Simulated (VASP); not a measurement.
# Lattice of In2Ni3Se2 across functionals and dispersion corrections, part 3 of 4

Aim: relax In2Ni3Se2 with several functionals and dispersion schemes, and compare the cells. The start is a computed cell from the Materials Project.

VASP 6.6.1, plane waves and PAW; the level of theory is named at each step.

Still holding for the runs below: The k-mesh is coarse for a metal.

So far. Step 3 (Relaxation with PBEsol): It ends at 16.66 Å³/atom, -2.8 % from the start, with -0.06 GPa left. The conventional cell has a = 5.351 and c = 14.110 Å. Step 4 (Relaxation with r2SCAN): It ends at 17.22 Å³/atom, +0.4 % from the start, with -0.04 GPa left. The conventional cell has a = 5.425 and c = 14.184 Å.

## Step 5: Relaxation with r2SCAN + rVV10

This step: r2SCAN with rVV10, spin-polarised from a ferromagnetic start; plane waves and PAW (In_d, Ni, Se) (VASP 6.6.1).

LUSE_VDW switches on a nonlocal correlation term for dispersion.

INCAR reads:

```
SYSTEM = In2Ni3Se2
PREC = Accurate
ENCUT = 520
EDIFF = 1E-06
NELM = 100
ISMEAR = -1
SIGMA = 0.05
LREAL = .FALSE.
ALGO = Normal
METAGGA = R2SCAN
LUSE_VDW = .TRUE.
IVDW_NL = 2
BPARAM = 11.95
CPARAM = 0.0093
LASPH = .TRUE.
NBANDS = 47
ISPIN = 2
MAGMOM = 0 0 1 1 1 0 0
LMAXMIX = 4
LORBIT = 11
LWAVE = .FALSE.
LCHARG = .FALSE.
KPAR = 8
IBRION = 2
NSW = 60
ISIF = 3
EDIFFG = -0.01
```

POSCAR reads:

```
In2Ni3Se2
1.0
    2.7100825649      1.5646668984      4.7174557328
   -2.7100825649      1.5646668984      4.7174557328
    0.0000000000     -3.1293337967      4.7174557328
In Ni Se
2 3 2
Direct
    0.0000000000      0.0000000000      0.0000000000
    0.5000000000      0.5000000000      0.5000000000
    0.0000000000      0.0000000000      0.5000000000
    0.0000000000      0.5000000000      0.0000000000
    0.5000000000      0.0000000000      0.0000000000
    0.2827914800      0.2827914800      0.2827914800
    0.7172085200      0.7172085200      0.7172085200
```

KPOINTS reads:

```
Automatic mesh
0
Gamma
5 5 5
0 0 0
```

PAW data sets: In_d, Ni and Se (PBE family, release 64).

The run is started by

```console
> mpirun -np 8 vasp_std
```

Log:

```text
[banner, memory and clock lines left out]
running    8 mpi-ranks, on    1 nodes
[...]
[... a notice as in an earlier step ...]

|                                                                             |
|               ----> ADVICE to this user running VASP <----                  |
|                                                                             |
|     You have switched on vdW-DFT.                                           |
|     This routine was written and supplied by Jiri Klimes. We recommend      |
|     that you carefully read and cite the following publications:            |
|       J. Klimes, D.R. Bowler, A. Michelides                                 |
|          J. Phys.: Cond Matt. 22 022201 (2010)                              |
|       J. Klimes, D.R. Bowler, A. Michelides                                 |
|          Phys. Rev. B. 83, 195131 (2011)                                    |
|     and references therein.                                                 |
[...]
Total rVV10 correction in eV:      1.6766622    76.8083995
Total rVV10 correction in eV:      1.6766622    76.8083995
Total rVV10 correction in eV:      1.6766622    76.8083995
Total rVV10 correction in eV:      1.6766486    76.8083995
Total rVV10 correction in eV:      1.6766486    76.8083995
Total rVV10 correction in eV:      1.6766486    76.8083995
Total rVV10 correction in eV:      1.6766486    76.8083995
Total rVV10 correction in eV:      1.6766486    76.8083995
Total rVV10 correction in eV:      1.6766486    76.8083995
Total rVV10 correction in eV:      1.6766486    76.8083995
Total rVV10 correction in eV:      1.6766486    76.8083995
   1 F= -.11052738E+03 E0= -.11051550E+03  d E =-.110527E+03  mag=    -0.0001
[... from here on, the cycles between the ionic steps are left out ...]
   2 F= -.11052899E+03 E0= -.11051742E+03  d E =-.161091E-02  mag=     0.0000
   3 F= -.11053110E+03 E0= -.11051940E+03  d E =-.372303E-02  mag=    -0.0000
   4 F= -.11053110E+03 E0= -.11051940E+03  d E =-.372257E-02  mag=    -0.0000
   5 F= -.11053168E+03 E0= -.11051980E+03  d E =-.574512E-03  mag=     0.0000
   6 F= -.11053178E+03 E0= -.11051974E+03  d E =-.676463E-03  mag=     0.0000
   7 F= -.11053179E+03 E0= -.11051977E+03  d E =-.683894E-03  mag=     0.0000
[...]
reached required accuracy - stopping structural energy minimisation
```

Elapsed: 29 min, on 8 MPI ranks of AMD EPYC 7R43, shared host; peak memory 5.9 GiB.

From OUTCAR (step 5):

```text
  Total       -0.0240910     -0.0240910     -0.0326879      0.0000000     -0.0000000     -0.0000000
  in kB       -0.3252480     -0.3252480     -0.4413141      0.0000000     -0.0000000     -0.0000000
  external PRESSURE =      -0.3639367 kB  Pullay stress =       0.0000000 kB

 POSITION                                       TOTAL-FORCE (eV/Angst)
 -----------------------------------------------------------------------------------
      0.00000     -0.00000      0.00000         0.000000      0.000000     -0.000000
     -0.00000      0.00000      7.06643         0.000000      0.000000     -0.000000
     -0.00000     -1.55691      2.35548        -0.000000      0.000000     -0.000000
     -1.34833      0.77846      2.35548         0.000000      0.000000     -0.000000
      1.34833      0.77846      2.35548         0.000000     -0.000000     -0.000000
     -0.00000      0.00000      4.00085         0.000000     -0.000000     -0.008082
     -0.00000      0.00000     10.13201        -0.000000      0.000000      0.008082
 -----------------------------------------------------------------------------------
    total drift:                               -0.000000      0.000000     -0.000000

  FREE ENERGIE OF THE ION-ELECTRON SYSTEM (eV)
  ---------------------------------------------------
  free  energy   TOTEN  =      -110.5317880015 eV

  energy  without entropy=     -110.5077540719  energy(sigma->0) =     -110.51977104

 magnetization (x)
# of ion       s       p       d       tot
------------------------------------------
    1       -0.000   0.000  -0.000  -0.000
    2        0.000  -0.000   0.000   0.000
    3       -0.000  -0.000   0.000   0.000
    4       -0.000  -0.000   0.000   0.000
    5       -0.000  -0.000   0.000   0.000
    6        0.000   0.000   0.000   0.000
    7        0.000   0.000   0.000   0.000
--------------------------------------------------
tot          0.000   0.000   0.000   0.000

[... 2 parts as in an earlier step ...]

[... 2 further parts left out ...]
[key lines of the parts left out:]
E-fermi :   8.0101
```

Relaxation path:

```tsv
step	energy less that of the first step (eV)	largest force (eV/Å)	pressure (GPa)	volume (Å³)
1	0.0000	0.0569	-1.03	120.02
2	-0.0016	0.1849	0.78	118.12
3	-0.0037	0.0803	0.00	118.93
4	-0.0037	0.0775	-0.02	118.95
5	-0.0043	0.0287	-0.07	118.79
6	-0.0044	0.0133	-0.05	118.66
7	-0.0044	0.0081	-0.04	118.67
```

```tsv
conventional cell, symmetrised	before	after	change
a (Å)	5.420	5.393	-0.5 %
b (Å)	5.420	5.393	-0.5 %
c (Å)	14.152	14.133	-0.1 %
volume (Å³/atom)	17.15	16.95	-1.1 %
```

The relaxed structure:

```xyz
7
Lattice="2.6967 1.5569 4.7110 -2.6967 1.5569 4.7110 0.0000 -3.1138 4.7110" Properties=species:S:1:pos:R:3 pbc="T T T"
In    0.0000    0.0000    0.0000
In    0.0000    0.0000    7.0664
Ni    0.0000   -1.5569    2.3555
Ni   -1.3483    0.7785    2.3555
Ni    1.3483    0.7785    2.3555
Se    0.0000    0.0000    4.0009
Se    0.0000    0.0000   10.1320
```

It ends at 16.95 Å³/atom, -1.1 % from the start, with -0.04 GPa left. The conventional cell has a = 5.393 and c = 14.133 Å. Against plain r2SCAN, the dispersion term moves a by -0.6 % and c by -0.4 %.

## Step 6: Relaxation with AM05

This step: AM05, spin-polarised from a ferromagnetic start; plane waves and PAW (In_d, Ni, Se) (VASP 6.6.1).

AM05 is built from the electron gas and the surface model, and does well on lattice constants.

Changes to INCAR since step 5:

```diff
@@ -9,8 +9,3 @@
 ALGO = Normal
-METAGGA = R2SCAN
-LUSE_VDW = .TRUE.
-IVDW_NL = 2
-BPARAM = 11.95
-CPARAM = 0.0093
-LASPH = .TRUE.
+GGA = AM
 NBANDS = 47
@@ -18,2 +13,3 @@
 MAGMOM = 0 0 1 1 1 0 0
+LASPH = .TRUE.
 LMAXMIX = 4
```

POSCAR is that of step 5.

KPOINTS is that of step 5.

The run is started by

```console
> mpirun -np 8 vasp_std
```

Log:

```text
[... set-up lines as in an earlier step ...]
 entering main loop
       N       E                     dE             d eps       ncg     rms          rms(c)
DAV:   2     0.516577468558E+02   -0.58514E+03   -0.55881E+03  3572   0.456E+02
DAV:   3    -0.306985578907E+02   -0.82356E+02   -0.78945E+02  3882   0.182E+02
DAV:   4    -0.351436357407E+02   -0.44451E+01   -0.44015E+01  4216   0.419E+01
DAV:   5    -0.353037821511E+02   -0.16015E+00   -0.16010E+00  5204   0.783E+00    0.192E+01
[...]
DAV:  15    -0.326998130654E+02    0.16913E-05   -0.12349E-05  4528   0.264E-02    0.146E-02
DAV:  16    -0.326998140801E+02   -0.10146E-05   -0.47232E-06  3558   0.198E-02    0.579E-03
DAV:  17    -0.326998141090E+02   -0.28865E-07   -0.47340E-07  2395   0.570E-03
   1 F= -.32699814E+02 E0= -.32684818E+02  d E =-.326998E+02  mag=     0.0001
[... from here on, the cycles between the ionic steps are left out ...]
   2 F= -.32715058E+02 E0= -.32700269E+02  d E =-.152441E-01  mag=    -0.0000
   3 F= -.32721507E+02 E0= -.32706651E+02  d E =-.216933E-01  mag=     0.0000
   4 F= -.32728300E+02 E0= -.32712613E+02  d E =-.679220E-02  mag=     0.0000
   5 F= -.32729218E+02 E0= -.32713142E+02  d E =-.771063E-02  mag=    -0.0000
   6 F= -.32729209E+02 E0= -.32713048E+02  d E =-.770130E-02  mag=     0.0000
[...]
reached required accuracy - stopping structural energy minimisation
```

Wall time 5.3 min (8 MPI ranks); peak memory 3.4 GiB.

OUTCAR, selected parts (step 6):

```text
  Total        0.0128253      0.0128253     -0.0248949      0.0000000     -0.0000000      0.0000000
  in kB        0.1765856      0.1765856     -0.3427664      0.0000000     -0.0000000      0.0000000
  external PRESSURE =       0.0034683 kB  Pullay stress =       0.0000000 kB

 POSITION                                       TOTAL-FORCE (eV/Angst)
 -----------------------------------------------------------------------------------
     -0.00000      3.08453      9.41506         0.000000     -0.000000      0.000000
     -0.00000      0.00000      7.06130         0.000000     -0.000000      0.000000
     -0.00000      1.54227     11.76883         0.000000     -0.000000      0.000000
      1.33564      2.31340      7.06130        -0.000000     -0.000000     -0.000000
     -1.33564      2.31340      7.06130        -0.000000     -0.000000      0.000000
     -0.00000      0.00000      4.01408         0.000000     -0.000000     -0.005127
     -0.00000      0.00000     10.10851        -0.000000      0.000000      0.005127
 -----------------------------------------------------------------------------------
    total drift:                               -0.000000      0.000000     -0.000000

  FREE ENERGIE OF THE ION-ELECTRON SYSTEM (eV)
  ---------------------------------------------------
  free  energy   TOTEN  =       -32.7292087366 eV

  energy  without entropy=      -32.6968872019  energy(sigma->0) =      -32.71304797

 magnetization (x)
# of ion       s       p       d       tot
------------------------------------------
    1        0.000  -0.000  -0.000   0.000
    2        0.000  -0.000   0.000   0.000
    3       -0.000  -0.000  -0.000  -0.000
    4       -0.000  -0.000  -0.000  -0.000
    5       -0.000  -0.000  -0.000  -0.000
    6        0.000   0.000   0.000   0.000
    7        0.000   0.000   0.000   0.000
--------------------------------------------------
tot          0.000   0.000   0.000   0.000

[... 2 parts as in an earlier step ...]

[... 2 further parts left out ...]
[key lines of the parts left out:]
E-fermi :   8.2162
```

It ends at 16.62 Å³/atom, -3.0 % from the start, with 0.00 GPa left. The conventional cell has a = 5.343 and c = 14.123 Å.

## Step 7: Relaxation with rev-vdW-DF2

This step: rev-vdW-DF2, spin-polarised from a ferromagnetic start; plane waves and PAW (In_d, Ni, Se) (VASP 6.6.1).

rev-vdW-DF2 revises the exchange of vdW-DF2 for solids.

Changes to INCAR since step 6:

```diff
@@ -9,3 +9,9 @@
 ALGO = Normal
-GGA = AM
+GGA = MK
+AGGAC = 0
+LUSE_VDW = .TRUE.
+PARAM1 = 0.1234
+PARAM2 = 0.711357
+ZAB_VDW = -1.8867
+LASPH = .TRUE.
 NBANDS = 47
@@ -13,3 +19,2 @@
 MAGMOM = 0 0 1 1 1 0 0
-LASPH = .TRUE.
 LMAXMIX = 4
```

POSCAR is that of step 6.

KPOINTS is that of step 6.

The run is started by

```console
> mpirun -np 8 vasp_std
```

Log:

```text
[banner, memory and clock lines left out]
running    8 mpi-ranks, on    1 nodes
[...]
[... a notice as in an earlier step ...]

 [... a notice as in an earlier step ...]

 [... a notice as in an earlier step ...]

 LDA part: xc-table for (Slater+PW92), standard interpolation
 POSCAR, INCAR and KPOINTS ok, starting setup
[...]
entering main loop
       N       E                     dE             d eps       ncg     rms          rms(c)
DAV:   1     0.654690924457E+03    0.65469E+03   -0.29532E+04  3572   0.187E+03
DAV:   2     0.697919329744E+02   -0.58490E+03   -0.55886E+03  3572   0.457E+02
DAV:   3    -0.130600698229E+02   -0.82852E+02   -0.79447E+02  3896   0.182E+02
DAV:   4    -0.175442897260E+02   -0.44842E+01   -0.44418E+01  4199   0.421E+01
[...]
DAV:  14    -0.155657810684E+02   -0.33582E-05   -0.23144E-05  4323   0.412E-02    0.437E-02
DAV:  15    -0.155657821682E+02   -0.10997E-05   -0.14830E-05  4190   0.253E-02    0.101E-02
DAV:  16    -0.155657824391E+02   -0.27097E-06   -0.37460E-06  3616   0.166E-02
   1 F= -.15565782E+02 E0= -.15551301E+02  d E =-.155658E+02  mag=     0.0005
[... from here on, the cycles between the ionic steps are left out ...]
   2 F= -.15570144E+02 E0= -.15554450E+02  d E =-.436138E-02  mag=     0.0000
   3 F= -.15576968E+02 E0= -.15561784E+02  d E =-.111860E-01  mag=    -0.0000
   4 F= -.15577688E+02 E0= -.15562368E+02  d E =-.719727E-03  mag=    -0.0000
   5 F= -.15577864E+02 E0= -.15562475E+02  d E =-.895783E-03  mag=    -0.0000
   6 F= -.15577890E+02 E0= -.15562368E+02  d E =-.921671E-03  mag=    -0.0000
   7 F= -.15577932E+02 E0= -.15562478E+02  d E =-.963042E-03  mag=    -0.0000
[...]
reached required accuracy - stopping structural energy minimisation
```

The job ended after 15 min (8 MPI ranks; peak memory 6.5 GiB).

From OUTCAR (step 7):

```text
  Total       -0.0185497     -0.0185497     -0.0074449      0.0000000     -0.0000000     -0.0000000
  in kB       -0.2456413     -0.2456413     -0.0985879      0.0000000     -0.0000000     -0.0000000
  external PRESSURE =      -0.1966235 kB  Pullay stress =       0.0000000 kB

 POSITION                                       TOTAL-FORCE (eV/Angst)
 -----------------------------------------------------------------------------------
      0.00000      0.00000      0.00000        -0.000000     -0.000000      0.000000
      0.00000      0.00000      7.11905         0.000000      0.000000     -0.000000
      0.00000     -1.56622      2.37302        -0.000000     -0.000000     -0.000000
     -1.35638      0.78311      2.37302         0.000000      0.000000     -0.000000
      1.35638      0.78311      2.37302        -0.000000      0.000000      0.000000
      0.00000      0.00000      4.04378         0.000000      0.000000      0.004794
      0.00000      0.00000     10.19432        -0.000000     -0.000000     -0.004794
 -----------------------------------------------------------------------------------
    total drift:                               -0.000000      0.000000     -0.000000

  FREE ENERGIE OF THE ION-ELECTRON SYSTEM (eV)
  ---------------------------------------------------
  free  energy   TOTEN  =       -15.5779315257 eV

  energy  without entropy=      -15.5470252086  energy(sigma->0) =      -15.56247837

 magnetization (x)
# of ion       s       p       d       tot
------------------------------------------
    1        0.000   0.000   0.000   0.000
    2       -0.000   0.000   0.000   0.000
    3       -0.000  -0.000  -0.000  -0.000
    4       -0.000  -0.000  -0.000  -0.000
    5       -0.000  -0.000  -0.000  -0.000
    6       -0.000  -0.000  -0.000  -0.000
    7       -0.000  -0.000  -0.000  -0.000
--------------------------------------------------
tot         -0.000  -0.000  -0.000  -0.000

[... 2 parts as in an earlier step ...]

[... 2 further parts left out ...]
[key lines of the parts left out:]
E-fermi :   7.7229
```

It ends at 17.28 Å³/atom, +0.8 % from the start, with -0.02 GPa left. The conventional cell has a = 5.426 and c = 14.238 Å.

(Continued in part 4 of 4.)

[Lines on the potential files, build, host, timing and source positions are cut from VASP's logs without a mark.]

[Logs are printed without paths, hosts, clocks, repeated set-up lines and the standing remarks that a program may print on its own settings, such as how far it seeks lower states.]

[Hosts, paths, dates, database ids (printed as entryN), source tags and the programs' standing remarks are cut or masked in the printed files.]

[A measured line is paired with the nearest computed mode of its activity, which favours agreement.]

[In band tables of VASP the shares of atoms and orbitals are scaled to a sum of 1 inside the atoms' spheres.]
